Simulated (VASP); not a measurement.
# How strain moves the gap of LaZnSbO, part 2 of 6

How do the gap and the pressure of LaZnSbO answer to a change of volume or shape? All runs use LDA. Left out of this account: at least 1 further run (fields: a reference on another mesh). The start is a computed cell from the Materials Project.

VASP 6.6.1; LDA; plane waves and PAW (La, Zn, Sb, O).

Still holding for the runs below: The k-mesh is coarse for a metal. Spin-orbit coupling is off here; it can split and shift levels that hold much weight on La and Sb by tenths of an eV or more. The electron count would fill whole bands, but the bands touch or overlap. That can be a semimetal, a small gap that the functional closes or, with several bands partly filled, an ordinary metal.

So far. Step 2 (Bands, cell as listed): There is no gap at this level; the bands overlap by 0.06 eV. Semilocal levels underestimate gaps, so a small one may be lost here.

## Step 3: Bands, volume times 1.04

The cell is expanded evenly, with fractional positions held.

The input, INCAR:

```
SYSTEM = LaZnSbO
PREC = Accurate
ENCUT = 520
EDIFF = 1E-06
NELM = 100
ISMEAR = -1
SIGMA = 0.05
LREAL = .FALSE.
ALGO = Normal
GGA = CA
NBANDS = 54
LASPH = .TRUE.
LORBIT = 11
LWAVE = .FALSE.
LCHARG = .FALSE.
KPAR = 8
```

The input, POSCAR:

```
LaZnSbO
1.0
    4.3021737106      0.0000000000      0.0000000000
    0.0000000000      4.3021737106      0.0000000000
    0.0000000000      0.0000000000      9.7932950475
La Zn Sb O
2 2 2 2
Direct
    0.0000000000      0.5000000000      0.8806920000
    0.5000000000      0.0000000000      0.1193080000
    0.0000000000      0.0000000000      0.5000000000
    0.5000000000      0.5000000000      0.5000000000
    0.5000000000      0.0000000000      0.6801500000
    0.0000000000      0.5000000000      0.3198500000
    0.5000000000      0.5000000000      0.0000000000
    0.0000000000      0.0000000000      0.0000000000
```

The input, KPOINTS:

```
Automatic mesh
0
Gamma
7 7 3
0 0 0
```

The input, KPOINTS_OPT:

```
Line mode
12
Line-mode
Reciprocal
  0.00000000   0.00000000   0.00000000 GAMMA
  0.00000000   0.50000000   0.00000000 X

  0.00000000   0.50000000   0.00000000 X
  0.50000000   0.50000000   0.00000000 M

  0.50000000   0.50000000   0.00000000 M
  0.00000000   0.00000000   0.00000000 GAMMA

  0.00000000   0.00000000   0.00000000 GAMMA
  0.00000000   0.00000000   0.50000000 Z

  0.00000000   0.00000000   0.50000000 Z
  0.00000000   0.50000000   0.50000000 R

  0.00000000   0.50000000   0.50000000 R
  0.50000000   0.50000000   0.50000000 A

  0.50000000   0.50000000   0.50000000 A
  0.00000000   0.00000000   0.50000000 Z

  0.00000000   0.50000000   0.00000000 X
  0.00000000   0.50000000   0.50000000 R

  0.50000000   0.50000000   0.00000000 M
  0.50000000   0.50000000   0.50000000 A
```

Potentials, in the order of the species: La, Zn, Sb and O (LDA family, release 64).

Run with:

```
mpirun -np 8 vasp_std
```

What it wrote:

```text
[banner, memory and clock lines left out]
running    8 mpi-ranks, on    1 nodes
 distrk:  each k-point on    1 cores,    8 groups
 distr:  one band on    1 cores,    1 groups

 POSCAR found type information on POSCAR LaZnSbO
 POSCAR found :  4 types and       8 ions
 [... a notice as in an earlier step ...]

 LDA part: xc-table for (Slater(with rela. corr.)+CA(PZ))
 , standard interpolation
 POSCAR, INCAR and KPOINTS ok, starting setup
 FFT: planning ... GRIDC
 FFT: planning ... GRID_SOFT
 FFT: planning ... GRID
 WAVECAR not read
 entering main loop
       N       E                     dE             d eps       ncg     rms          rms(c)
DAV:   1     0.652737004204E+03    0.65274E+03   -0.25109E+04  2168   0.170E+03
DAV:   2     0.123244770934E+03   -0.52949E+03   -0.45683E+03  2320   0.332E+02
DAV:   3    -0.370593124984E+02   -0.16030E+03   -0.14753E+03  2632   0.175E+02
DAV:   4    -0.552604012447E+02   -0.18201E+02   -0.17784E+02  3368   0.591E+01
DAV:   5    -0.562448988075E+02   -0.98450E+00   -0.97892E+00  3904   0.140E+01    0.137E+01
DAV:   6    -0.500772630199E+02    0.61676E+01   -0.35166E+01  3824   0.326E+01    0.787E+00
DAV:   7    -0.499316157816E+02    0.14565E+00   -0.42185E+00  3640   0.115E+01    0.398E+00
DAV:   8    -0.498115641894E+02    0.12005E+00   -0.79607E-01  3416   0.383E+00    0.112E+00
DAV:   9    -0.497888779715E+02    0.22686E-01   -0.15933E-01  4008   0.197E+00    0.360E-01
DAV:  10    -0.497897601963E+02   -0.88222E-03   -0.26193E-02  3176   0.813E-01    0.142E-01
DAV:  11    -0.497900363423E+02   -0.27615E-03   -0.26891E-03  3856   0.242E-01    0.869E-02
DAV:  12    -0.497900489060E+02   -0.12564E-04   -0.11754E-03  3824   0.148E-01    0.485E-02
DAV:  13    -0.497900122806E+02    0.36625E-04   -0.27109E-04  3480   0.734E-02    0.838E-03
DAV:  14    -0.497900150094E+02   -0.27288E-05   -0.22630E-05  3440   0.215E-02    0.344E-03
DAV:  15    -0.497900148749E+02    0.13452E-06   -0.11441E-06  1688   0.669E-03
   1 F= -.49790015E+02 E0= -.49787225E+02  d E =-.557877E-02
 Start KPOINTS_OPT (optional k-point list driver)
k-point batch [1-20\108]
       N       E                     dE             ncg
DAV:   1     0.874047654302E+04   -0.14784E+05     2174
DAV:   2    -0.176164931144E+04   -0.10502E+05     2288
DAV:   3    -0.454130191080E+04   -0.27797E+04     2580
DAV:   4    -0.488615758663E+04   -0.34486E+03     3448
DAV:   5    -0.490774685425E+04   -0.21589E+02     4112
DAV:   6    -0.490910369762E+04   -0.13568E+01     3728
DAV:   7    -0.490917833675E+04   -0.74639E-01     4128
DAV:   8    -0.490918267843E+04   -0.43417E-02     3728
DAV:   9    -0.490918290167E+04   -0.22325E-03     4128
DAV:  10    -0.490918291449E+04   -0.12813E-04     2960
DAV:  11    -0.490918291519E+04   -0.69844E-06     1928
[...]
k-point batch [101-108\108]
       N       E                     dE             ncg
DAV:   1     0.252945372882E+05   -0.14372E+05      878
DAV:   2     0.211829664630E+05   -0.41116E+04      920
DAV:   3     0.200528958694E+05   -0.11301E+04     1074
DAV:   4     0.199110534526E+05   -0.14184E+03     1332
DAV:   5     0.199038754078E+05   -0.71780E+01     1578
DAV:   6     0.199033717768E+05   -0.50363E+00     1536
DAV:   7     0.199033484774E+05   -0.23299E-01     1584
DAV:   8     0.199033469504E+05   -0.15270E-02     1512
DAV:   9     0.199033468682E+05   -0.82164E-04     1592
DAV:  10     0.199033468638E+05   -0.44381E-05     1184
DAV:  11     0.199033468635E+05   -0.24255E-06      808
```

Wall time 84 s (8 MPI ranks of Intel Xeon 6975P-C (Granite Rapids), shared host); peak memory 3.9 GiB; 11 min of CPU time.

Parts of OUTCAR (step 3):

```text
  LATTYP: Found a simple tetragonal cell.
 ALAT       =     4.3021737106
 C/A-ratio  =     2.2763597442

 Found     20 irreducible k-points:

   dimension x,y,z NGX =    32 NGY =   32 NGZ =   80
   dimension x,y,z NGXF=    64 NGYF=   64 NGZF=  160

   ENCUT  =  520.0 eV  38.22 Ry    6.18 a.u.   8.00  8.00 18.21*2*pi/ulx,y,z

   NELECT =      68.0000    total number of electrons

 E-fermi :   6.2022

 k-point     1 :       0.0000    0.0000    0.0000
  band No.  band energies     occupation
    ...
     31       4.3747      2.00000
     32       5.4239      2.00000
     33       6.0438      1.91913
     34       6.1709      1.30330
     35       6.1709      1.30330
     36       7.3702      0.00000
     37       7.6551      0.00000
     38       7.7591      0.00000
     39       7.7750      0.00000
     40       7.7936      0.00000
    ...

 k-point     2 :       0.1429    0.0000    0.0000
  band No.  band energies     occupation
    ...
     30       3.2642      2.00000
     31       4.5006      2.00000
     32       5.2096      2.00000
     33       5.2956      2.00000
     34       6.1519      1.46419
     35       6.6792      0.00014
     36       7.6887      0.00000
     37       7.7450      0.00000
     38       7.8359      0.00000
     39       7.8727      0.00000
    ...

  Total       -9.8109661     -9.8109661     -8.6912219      0.0000000      0.0000000     -0.0000000
  in kB      -86.7196739    -86.7196739    -76.8221921      0.0000000      0.0000000     -0.0000000
  external PRESSURE =     -83.4205133 kB  Pullay stress =       0.0000000 kB

  energy-cutoff  :      520.00
  volume of cell :      181.26
      direct lattice vectors                 reciprocal lattice vectors
     4.302173711  0.000000000  0.000000000     0.232440638  0.000000000  0.000000000
     0.000000000  4.302173711  0.000000000     0.000000000  0.232440638  0.000000000
     0.000000000  0.000000000  9.793295047     0.000000000  0.000000000  0.102110678

 POSITION                                       TOTAL-FORCE (eV/Angst)
 -----------------------------------------------------------------------------------
      0.00000      2.15109      8.62488         0.000000      0.000000      0.802370
      2.15109      0.00000      1.16842         0.000000      0.000000     -0.802370
      0.00000      0.00000      4.89665         0.000000      0.000000     -0.000000
      2.15109      2.15109      4.89665        -0.000000     -0.000000     -0.000000
      2.15109      0.00000      6.66091         0.000000     -0.000000     -0.480174
      0.00000      2.15109      3.13239         0.000000      0.000000      0.480174
      2.15109      2.15109      0.00000         0.000000      0.000000     -0.000000
      0.00000      0.00000      0.00000         0.000000     -0.000000     -0.000000
 -----------------------------------------------------------------------------------
    total drift:                                0.000000      0.000000     -0.000000

  FREE ENERGIE OF THE ION-ELECTRON SYSTEM (eV)
  ---------------------------------------------------
  free  energy   TOTEN  =       -49.7900148749 eV

  energy  without entropy=      -49.7844361091  energy(sigma->0) =      -49.78722549

 total charge
# of ion       s       p       d       f       tot
--------------------------------------------------
    1        2.027   5.656   0.589   0.224   8.496
    2        2.027   5.656   0.589   0.224   8.496
    3        0.562   0.390   9.748   0.000  10.700
    4        0.562   0.390   9.748   0.000  10.700
    5        1.142   1.347   0.018   0.000   2.507
    6        1.142   1.347   0.018   0.000   2.507
    7        1.554   3.402   0.000   0.000   4.956
    8        1.554   3.402   0.000   0.000   4.956
--------------------------------------------------
tot         10.570  21.590  20.711   0.448  53.319

[... 4 parts as in an earlier step ...]

[... 6 further parts left out ...]
```

This step gave:

```
free energy (TOTEN)     : -49.79 eV
energy at zero smearing : -49.79 eV
Fermi energy            : 6.202 eV
pressure                : -8.342 GPa
```

Electronic bands along the path, in eV, zero at the Fermi level; # counts the bands kept in this run:

| point | #19 | #20 | #21 | #22 | #23 | #24 | #25 | #26 |
| --- | --- | --- | --- | --- | --- | --- | --- | --- |
| Γ | -1.83 | -0.78 | -0.16 | -0.03 | -0.03 | 1.17 | 1.45 | 1.56 |
| 0.55 of the way | -1.85 | -1.39 | -1.29 | -0.14 | 0.91 | 1.34 | 1.60 | 1.73 |
| X | -1.97 | -1.97 | -0.65 | -0.65 | 1.32 | 1.32 | 1.49 | 1.49 |
| 0.55 of the way | -2.56 | -2.56 | -1.95 | -1.95 | 0.95 | 0.95 | 1.26 | 1.26 |
| M | -2.94 | -2.94 | -2.61 | -2.61 | 0.67 | 0.67 | 0.96 | 0.96 |
| 0.55 of the way | -2.88 | -1.69 | -1.47 | -1.37 | 1.28 | 1.52 | 1.52 | 1.71 |
| Γ | -1.83 | -0.78 | -0.16 | -0.03 | -0.03 | 1.17 | 1.45 | 1.56 |
| 0.45 of the way | -1.80 | -1.14 | -0.12 | -0.08 | -0.08 | 1.19 | 1.27 | 1.57 |
| Z | -1.76 | -1.64 | -0.15 | -0.15 | -0.07 | 1.10 | 1.26 | 1.57 |
| 0.45 of the way | -1.42 | -1.41 | -1.28 | -0.25 | 0.80 | 1.33 | 1.49 | 1.69 |
| R | -1.73 | -1.73 | -0.62 | -0.62 | 1.09 | 1.09 | 1.56 | 1.56 |
| 0.45 of the way | -2.31 | -2.31 | -1.99 | -1.99 | 1.13 | 1.13 | 1.51 | 1.51 |
| A | -2.97 | -2.97 | -2.53 | -2.53 | 0.76 | 0.76 | 1.30 | 1.30 |
| 0.45 of the way | -3.12 | -2.06 | -1.50 | -1.41 | 1.21 | 1.23 | 1.28 | 1.74 |
| Z | -1.76 | -1.64 | -0.15 | -0.15 | -0.07 | 1.10 | 1.26 | 1.57 |
| jump to X | -1.97 | -1.97 | -0.65 | -0.65 | 1.32 | 1.32 | 1.49 | 1.49 |
| 0.55 of the way | -1.84 | -1.84 | -0.63 | -0.63 | 1.20 | 1.20 | 1.53 | 1.53 |
| R | -1.73 | -1.73 | -0.62 | -0.62 | 1.09 | 1.09 | 1.56 | 1.56 |
| jump to M | -2.94 | -2.94 | -2.61 | -2.61 | 0.67 | 0.67 | 0.96 | 0.96 |
| 0.55 of the way | -2.96 | -2.96 | -2.56 | -2.56 | 0.72 | 0.72 | 1.13 | 1.13 |
| A | -2.97 | -2.97 | -2.53 | -2.53 | 0.76 | 0.76 | 1.30 | 1.30 |

Of the projections kept (La, Zn, Sb, O), the largest for each band there, as a share of the weight inside these atoms' spheres; weight between the spheres isn't counted:

| point | #19 | #20 | #21 | #22 | #23 | #24 | #25 | #26 |
| --- | --- | --- | --- | --- | --- | --- | --- | --- |
| Γ | Sb 0.58 | Sb 0.54 | Zn 0.86 | Sb 0.70 | Sb 0.70 | La 0.44 | La 0.93 | La 0.64 |
| X | Sb 0.57 | Sb 0.57 | Sb 0.63 | Sb 0.63 | La 0.60 | La 0.60 | La 0.84 | La 0.84 |
| M | Sb 0.55 | Sb 0.55 | Sb 0.50 | Sb 0.50 | La 0.48 | La 0.48 | La 0.59 | La 0.59 |
| Γ | Sb 0.58 | Sb 0.54 | Zn 0.86 | Sb 0.70 | Sb 0.70 | La 0.44 | La 0.93 | La 0.64 |
| Z | Sb 0.53 | Sb 0.64 | Sb 0.72 | Sb 0.72 | Zn 0.89 | La 0.92 | La 0.57 | La 1.00 |
| R | Sb 0.58 | Sb 0.58 | Sb 0.63 | Sb 0.63 | La 0.55 | La 0.55 | La 0.86 | La 0.86 |

Force by atom:

| atom | x (eV/Å) | y (eV/Å) | z (eV/Å) | size |
| --- | --- | --- | --- | --- |
| La1 | 0.000 | 0.000 | 0.802 | 0.802 |
| La2 | 0.000 | 0.000 | -0.802 | 0.802 |
| Zn3 | 0.000 | 0.000 | 0.000 | 0.000 |
| Zn4 | 0.000 | 0.000 | 0.000 | 0.000 |
| Sb5 | 0.000 | 0.000 | -0.480 | 0.480 |
| Sb6 | 0.000 | 0.000 | 0.480 | 0.480 |
| O7 | 0.000 | 0.000 | 0.000 | 0.000 |
| O8 | 0.000 | 0.000 | 0.000 | 0.000 |

There is no gap at this level; the bands overlap by 0.07 eV. Semilocal levels underestimate gaps, so a small one may be lost here. The pressure is -8.34 GPa.

[end of part 2 of 6]

[Lines on the potential files, build, host, timing and source positions are cut from VASP's logs without a mark.]

[Logs are printed without paths, hosts, clocks, repeated set-up lines and the standing remarks that a program may print on its own settings, such as how far it seeks lower states.]

[Hosts, paths, dates, database ids (printed as entryN), source tags and the programs' standing remarks are cut or masked in the printed files.]

[A measured line is paired with the nearest computed mode of its activity, which favours agreement.]

[In band tables of VASP the shares of atoms and orbitals are scaled to a sum of 1 inside the atoms' spheres.]
